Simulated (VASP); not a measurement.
# KLiBeF4 (P6_3) in VASP: electric field gradients with r2SCAN

Aim: the electric field gradients of KLiBeF4 with r2SCAN.

Program: VASP 6.6.1. These are calculated values, not measurements. Logs are shortened: lines on timing, memory, paths and dates and some standing lists are left out, and cuts for length are marked.

**1. The crystal as given**

Symmetry: P6_3, No. 173, hexagonal system. The conventional cell has a = 5.015 Å, b = 5.015 Å, c = 8.571 Å, α = 90.00°, β = 90.00°, γ = 120.00°. Around K (site symmetry 3) lie 9 F at 2.76 to 2.90 Å. Around Li (site symmetry 3) lie 4 F at 1.82 to 1.83 Å. Around Be (site symmetry 3) lie 4 F at 1.55 Å. F (site symmetry 1) is surrounded by 1 Be at 1.55 Å. F (site symmetry 3) has 1 Be at 1.55 Å as nearest neighbours.

The cell comes from a database or a generator and needn't be the stable form of this composition.

**2. Electric field gradients, r2SCAN**

Contents of POSCAR:

```
KLiBeF4
1.0
    5.0147731019      0.0000000000      0.0000000000
   -2.5073865510      4.3429209005      0.0000000000
    0.0000000000      0.0000000000      8.5705281900
K Li Be F
2 2 2 8
Direct
    0.0000000000      0.0000000000      0.9980557300
    0.0000000000      0.0000000000      0.4980557300
    0.3333333333      0.6666666667      0.8026825700
    0.6666666667      0.3333333333      0.3026825700
    0.6666666667      0.3333333333      0.6956917300
    0.3333333333      0.6666666667      0.1956917300
    0.6655017400      0.0389182000      0.7516770800
    0.0389182000      0.3734164600      0.2516770800
    0.6666666667      0.3333333333      0.5145397300
    0.3333333333      0.6666666667      0.0145397300
    0.9610818000      0.6265835400      0.7516770800
    0.3344982600      0.9610818000      0.2516770800
    0.6265835400      0.6655017400      0.2516770800
    0.3734164600      0.3344982600      0.7516770800
```

Contents of INCAR.step1:

```
  PREC = Accurate
  ENCUT = 520
  ISMEAR = -1
  SIGMA = 0.02
  LREAL = False
  LASPH = True
  NELM = 100
  NBANDS = 55
  GGA = PE
  ALGO = Normal
  EDIFF = 1E-4
  LWAVE = True
  LCHARG = False
```

Contents of INCAR.step2:

```
  PREC = Accurate
  ENCUT = 520
  EDIFF = 1E-8
  ISMEAR = -1
  SIGMA = 0.02
  LREAL = False
  LASPH = True
  NELM = 100
  ALGO = Normal
  ISIF = 2
  LWAVE = False
  LCHARG = False
  METAGGA = R2SCAN
  LMIXTAU = True
  LEFG = True
  NBANDS = 55
  ISTART = 1
```

Contents of KPOINTS:

```
regular mesh
0
Gamma
  5 5 3
```

Potentials or basis: VASP PAW PBE potentials, release 64 (K_sv, Li_sv, Be, F).

The run is started by

```sh
$ cat potpaw_PBE.64/K_sv/POTCAR potpaw_PBE.64/Li_sv/POTCAR potpaw_PBE.64/Be/POTCAR potpaw_PBE.64/F/POTCAR > POTCAR
$ cp INCAR.step1 INCAR
$ mpirun -np 1 vasp_std > vasp.out
$ cp INCAR.step2 INCAR
$ mpirun -np 1 vasp_std > vasp.out
```

OUTCAR:

```text
PREC = Accurate
   ENCUT = 520
   EDIFF = 1E-8
   ISMEAR = -1
   LREAL = False
   LASPH = True
   NELM = 100
   ISIF = 2
   METAGGA = R2SCAN
   ISTART = 1

 ion  position               nearest neighbor table
   1  0.000  0.000  0.998-  14 2.76   7 2.76  11 2.76  13 2.81  12 2.81   8 2.81
   2  0.000  0.000  0.498-  13 2.76  12 2.76   8 2.76  14 2.81   7 2.81  11 2.81
   3  0.333  0.667  0.803-  10 1.82  11 1.83   7 1.83  14 1.83
   4  0.667  0.333  0.303-   9 1.82   8 1.83  12 1.83  13 1.83
   5  0.667  0.333  0.696-   7 1.55  11 1.55  14 1.55   9 1.55
   6  0.333  0.667  0.196-  12 1.55   8 1.55  13 1.55  10 1.55
   7  0.666  0.039  0.752-   5 1.55   3 1.83   1 2.76   2 2.81
   8  0.039  0.373  0.252-   6 1.55   4 1.83   2 2.76   1 2.81
   9  0.667  0.333  0.515-   5 1.55   4 1.82
  10  0.333  0.667  0.015-   6 1.55   3 1.82
  11  0.961  0.627  0.752-   5 1.55   3 1.83   1 2.76   2 2.81
  12  0.334  0.961  0.252-   6 1.55   4 1.83   2 2.76   1 2.81
  13  0.627  0.666  0.252-   6 1.55   4 1.83   2 2.76   1 2.81
  14  0.373  0.334  0.752-   5 1.55   3 1.83   1 2.76   2 2.81

  LATTYP: Found a hexagonal cell.
 ALAT       =     5.0147731019
 C/A-ratio  =     1.7090560262

  Lattice vectors:

 A1 = (   5.0147731019,   0.0000000000,   0.0000000000)
 A2 = (  -2.5073865510,   4.3429209005,   0.0000000000)
 A3 = (   0.0000000000,   0.0000000000,   8.5705281900)

Analysis of symmetry for initial positions (statically):
=====================================================================
 Subroutine PRICEL returns:
 Original cell was already a primitive cell.

 Routine SETGRP: Setting up the symmetry group for a
 hexagonal supercell.

 Subroutine GETGRP returns: Found  6 space group operations
 (whereof  3 operations were pure point group operations)
 out of a pool of 24 trial point group operations.

The static configuration has the point symmetry C_3 .
 The point group associated with its full space group is C_6 .

Analysis of symmetry for dynamics (positions and initial velocities):
=====================================================================
 Subroutine PRICEL returns:
 Original cell was already a primitive cell.

 Routine SETGRP: Setting up the symmetry group for a
 hexagonal supercell.

 Subroutine GETGRP returns: Found  6 space group operations
 (whereof  3 operations were pure point group operations)
 out of a pool of 24 trial point group operations.

The dynamic configuration has the point symmetry C_3 .
 The point group associated with its full space group is C_6 .

 Subroutine INISYM returns: Found  6 space group operations
 (whereof  3 operations are pure point group operations),
 and found     1 'primitive' translations

----------------------------------------------------------------------------------------

                                     Primitive cell

  volume of cell :     186.6555

  direct lattice vectors                    reciprocal lattice vectors
     5.014773102  0.000000000  0.000000000     0.199410817  0.115129889  0.000000000
    -2.507386551  4.342920901  0.000000000     0.000000000  0.230259777  0.000000000
     0.000000000  0.000000000  8.570528190     0.000000000  0.000000000  0.116678923

  length of vectors
     5.014773102  5.014773102  8.570528190     0.230259777  0.230259777  0.116678923

  position of ions in fractional coordinates (direct lattice)
     0.000000000  0.000000000  0.998055730
     0.000000000  0.000000000  0.498055730
     0.333333333  0.666666667  0.802682570
     0.666666667  0.333333333  0.302682570
     0.666666667  0.333333333  0.695691730
     0.333333333  0.666666667  0.195691730
     0.665501740  0.038918200  0.751677080
     0.038918200  0.373416460  0.251677080
     0.666666667  0.333333333  0.514539730
     0.333333333  0.666666667  0.014539730
     0.961081800  0.626583540  0.751677080
     0.334498260  0.961081800  0.251677080
     0.626583540  0.665501740  0.251677080
     0.373416460  0.334498260  0.751677080

  ion indices of the primitive-cell ions
   primitive index   ion index
                 1           1
                 2           2
                 3           3
                 4           4
[... 72 lines left out ...]
   NFREE  =      0    steps in history (QN), initial steepest desc. (CG)
   ISIF   =      2    stress and relaxation
   ISYM   =      2    0-nonsym 1-usesym 2-fastsym
   POTIM  = 0.5000    time-step for ionic-motion
   TEBEG  =    0.0;   TEEND  =   0.0 temperature during run
   PSTRESS=    0.0 pullay stress
   NELECT =      84.0000    total number of electrons
   NUPDOWN=      -1.0000    fix difference up-down
   EMIN   =  10.00;   EMAX   =-10.00  energy-range for DOS
   EFERMI =   0.00;   METHOD = LEGACY
   ISMEAR =    -1;   SIGMA  =   0.02  broadening in eV -4-tet -1-fermi 0-gaus
   EFERMI_NEDOS =   21; number of points for ismear=-14 and -15
   IALGO  =     38    algorithm
   IMIX   =      4    mixing-type and parameters
     AMIX     =   0.40;   BMIX     =  1.00
     AMIX_MAG =   1.60;   BMIX_MAG =  1.00
  volume/ion in A,a.u.               =      13.33        89.97
  Fermi-wavevector in a.u.,A,eV,Ry     =   1.254549  2.370754 21.414120  1.573893
  Thomas-Fermi vector in A             =   2.388349
   LORBIT       =      0    0 simple, 1 ext, 2 COOP (PROOUT), +10 PAW based schemes
   METAGGA = R2SCAN    functional components
   LHFCALC =     F    Hartree Fock is set to
   AEXX    =    0.0000 exact exchange contribution
   IVDW    =     0    specifies the selected vdW correction
   LEPSILON=     F    determine dielectric tensor
   LRPA    =     F    only Hartree local field effects (RPA)
 non-spin polarized calculation
  energy-cutoff  :      520.00
  volume of cell :      186.66
 maximum number of plane-waves:      5083
 NGX is ok and might be reduce to    40
   NGX = 19   NGY = 19   NGZ = 31

 number of electron      83.9999994 magnetization

 Free energy of the ion-electron system (eV)
  ---------------------------------------------------
  ext. energy  EPLUGINS =         0.00000000
  ---------------------------------------------------
  free energy    TOTEN  =       -96.98181027 eV

  energy without entropy =      -96.98181027  energy(sigma->0) =      -96.98181027

 E-fermi :  -2.9994     XC(G=0):  -8.8458

 val. band max:       -3.5779204498   @ k =   0.0000   0.0000   0.3333
 cond. band min:       4.2387532634   @ k =   0.0000   0.0000   0.0000
 fundamental gap:      7.8166737132
 Fermi energy:        -2.9993634212

 k-point     1 :       0.0000    0.0000    0.0000
  band No.  band energies     occupation
      1     -45.0966      2.00000
      2     -45.0965      2.00000
      3     -30.1140      2.00000
      4     -30.1020      2.00000
      5     -24.9574      2.00000
      6     -24.9087      2.00000
[... 559 lines left out ...]
     53       9.8787      0.00000
     54       9.9982      0.00000
 [bands above 54 left out]

------------------------ aborting loop because EDIFF is reached ----------------------------------------

  FORCE on cell =-STRESS in cart. coord.  units (eV):
  Direction    XX          YY          ZZ          XY          YZ          ZX
  --------------------------------------------------------------------------------------
  -------------------------------------------------------------------------------------
  Total       -0.0248848     -0.0248848      0.1006899     -0.0000002      0.0000000      0.0000000
  in kB       -0.2136010     -0.2136010      0.8642829     -0.0000013      0.0000000      0.0000000
  external PRESSURE =       0.1456936 kB  Pullay stress =       0.0000000 kB

 VOLUME and BASIS-vectors are now :
 -----------------------------------------------------------------------------
  energy-cutoff  :      520.00
  volume of cell :      186.66
      direct lattice vectors                 reciprocal lattice vectors
     5.014773102  0.000000000  0.000000000     0.199410817  0.115129889  0.000000000
    -2.507386551  4.342920901  0.000000000     0.000000000  0.230259777  0.000000000
     0.000000000  0.000000000  8.570528190     0.000000000  0.000000000  0.116678923

 POSITION                                       TOTAL-FORCE (eV/Angst)
 -----------------------------------------------------------------------------------
      0.00000      0.00000      8.55386         0.000000     -0.000000      0.007256
      0.00000      0.00000      4.26860         0.000000     -0.000000      0.007256
     -0.00000      2.89528      6.87941         0.000000     -0.000000      0.001287
      2.50739      1.44764      2.59415         0.000000     -0.000000      0.001287
      2.50739      1.44764      5.96245         0.000000     -0.000000      0.031591
     -0.00000      2.89528      1.67718         0.000000     -0.000000      0.031591
      3.23976      0.16902      6.44227        -0.004417      0.009717     -0.009220
     -0.74113      1.62172      2.15701         0.006206      0.008684     -0.009220
      2.50739      1.44764      4.40988         0.000000     -0.000000     -0.012474
     -0.00000      2.89528      0.12461         0.000000     -0.000000     -0.012474
      3.24852      2.72120      6.44227        -0.006206     -0.008684     -0.009220
     -0.73237      4.17390      2.15701         0.004417     -0.009717     -0.009220
      1.47350      2.89022      2.15701        -0.010624      0.001033     -0.009220
      1.03388      1.45270      6.44227         0.010624     -0.001033     -0.009220
 -----------------------------------------------------------------------------------
    total drift:                                0.000001      0.000003     -0.080298

  FREE ENERGIE OF THE ION-ELECTRON SYSTEM (eV)
  ---------------------------------------------------
  free  energy   TOTEN  =       -96.9818102747 eV

  energy  without entropy=      -96.9818102747  energy(sigma->0) =      -96.98181027

 Electric field gradients (V/A^2)
---------------------------------------------------------------------
 ion       V_xx      V_yy      V_zz      V_xy      V_xz      V_yz
---------------------------------------------------------------------
   1       9.124     9.124   -18.248     0.000    -0.000     0.000
   2       9.124     9.124   -18.248     0.000     0.000    -0.000
   3      -0.132    -0.133     0.264    -0.002    -0.000    -0.000
   4      -0.132    -0.133     0.264    -0.002     0.000     0.000
   5      -0.356    -0.356     0.712    -0.000    -0.000    -0.000
   6      -0.356    -0.356     0.712    -0.000     0.000     0.000
   7     -13.377    33.894   -20.517   -26.149    10.744   -18.475
   8      -0.576    21.095   -20.519    33.548   -10.627   -18.542
   9     -26.375   -26.376    52.751    -0.001    -0.000     0.000
  10     -26.375   -26.376    52.751    -0.001     0.000    -0.000
  11      -0.576    21.095   -20.519    33.548    10.627    18.542
  12     -13.377    33.894   -20.517   -26.149   -10.744    18.475
  13      44.722   -24.204   -20.517    -7.386    21.372     0.068
  14      44.722   -24.204   -20.517    -7.386   -21.372    -0.068
---------------------------------------------------------------------

 Electric field gradients after diagonalization (V/A^2)
 (convention: |V_zz| > |V_xx| > |V_yy|)
----------------------------------------------------------------------
 ion       V_xx      V_yy      V_zz     asymmetry (V_yy - V_xx)/ V_zz
----------------------------------------------------------------------
   1       9.124     9.123   -18.248       0.000
   2       9.124     9.123   -18.248       0.000
   3      -0.134    -0.131     0.264       0.012
   4      -0.134    -0.131     0.264       0.012
   5      -0.356    -0.356     0.712       0.001
   6      -0.356    -0.356     0.712       0.001
   7     -28.274   -23.483    51.757       0.093
   8     -28.275   -23.489    51.764       0.092
   9     -26.377   -26.375    52.751       0.000
  10     -26.377   -26.375    52.751       0.000
  11     -28.275   -23.489    51.764       0.092
  12     -28.274   -23.483    51.757       0.093
  13     -28.272   -23.483    51.756       0.093
  14     -28.272   -23.483    51.756       0.093
----------------------------------------------------------------------

           NMR quadrupolar parameters

 Cq : quadrupolar parameter    Cq=e*Q*V_zz/h
 eta: asymmetry parameters     (V_yy - V_xx)/ V_zz
 Q  : nuclear electric quadrupole moment in mb (millibarn)
----------------------------------------------------------------------
 ion       Cq(MHz)       eta       Q (mb)
----------------------------------------------------------------------
   1      -0.044       0.000       1.000
   2      -0.044       0.000       1.000
   3       0.001       0.012       1.000
   4       0.001       0.012       1.000
   5       0.002       0.001       1.000
   6       0.002       0.001       1.000
   7       0.125       0.093       1.000
   8       0.125       0.092       1.000
   9       0.128       0.000       1.000
  10       0.128       0.000       1.000
  11       0.125       0.092       1.000
  12       0.125       0.093       1.000
  13       0.125       0.093       1.000
  14       0.125       0.093       1.000
----------------------------------------------------------------------
```

Wall time 10 min (1 thread of Intel Xeon Platinum 8488C (Sapphire Rapids), shared host); peak memory 0.4 GiB.

What came out:

```
Free energy            : -96.9818 eV
Largest force          : 0.032 eV/Å
Band gap on the k mesh : 7.82 eV, indirect (least direct gap 7.90 eV)
```

Forces in eV/Å, atoms in the order of the input:
```
K    0.000  0.000  0.007
K    0.000  0.000  0.007
Li   0.000  0.000  0.001
Li   0.000  0.000  0.001
Be   0.000  0.000  0.032
Be   0.000  0.000  0.032
F   -0.004  0.010 -0.009
F    0.006  0.009 -0.009
F    0.000  0.000 -0.012
F    0.000  0.000 -0.012
F   -0.006 -0.009 -0.009
F    0.004 -0.010 -0.009
F   -0.011  0.001 -0.009
F    0.011 -0.001 -0.009
```

Electric field gradients, principal values (V/Å²):
```
atom      Vxx      Vyy      Vzz
 1 K    9.123    9.124  -18.248
 2 K    9.123    9.124  -18.248
3 Li   -0.131   -0.134    0.264
4 Li   -0.131   -0.134    0.264
5 Be   -0.356   -0.356    0.712
6 Be   -0.356   -0.356    0.712
 7 F  -23.483  -28.274   51.757
 8 F  -23.489  -28.275   51.764
 9 F  -26.375  -26.377   52.751
10 F  -26.375  -26.377   52.751
11 F  -23.489  -28.275   51.764
12 F  -23.483  -28.274   51.757
13 F  -23.483  -28.272   51.756
14 F  -23.483  -28.272   51.756
```

Caveat: the cutoff is under 1.25 times the usual one of these potentials, so pressure, stress and relaxed cells hold a basis-set (Pulay) error; the PAW data sets were made with another functional, which shifts forces and pressure a little; an odd mesh through Γ misses points on the zone boundary, where band edges often lie.
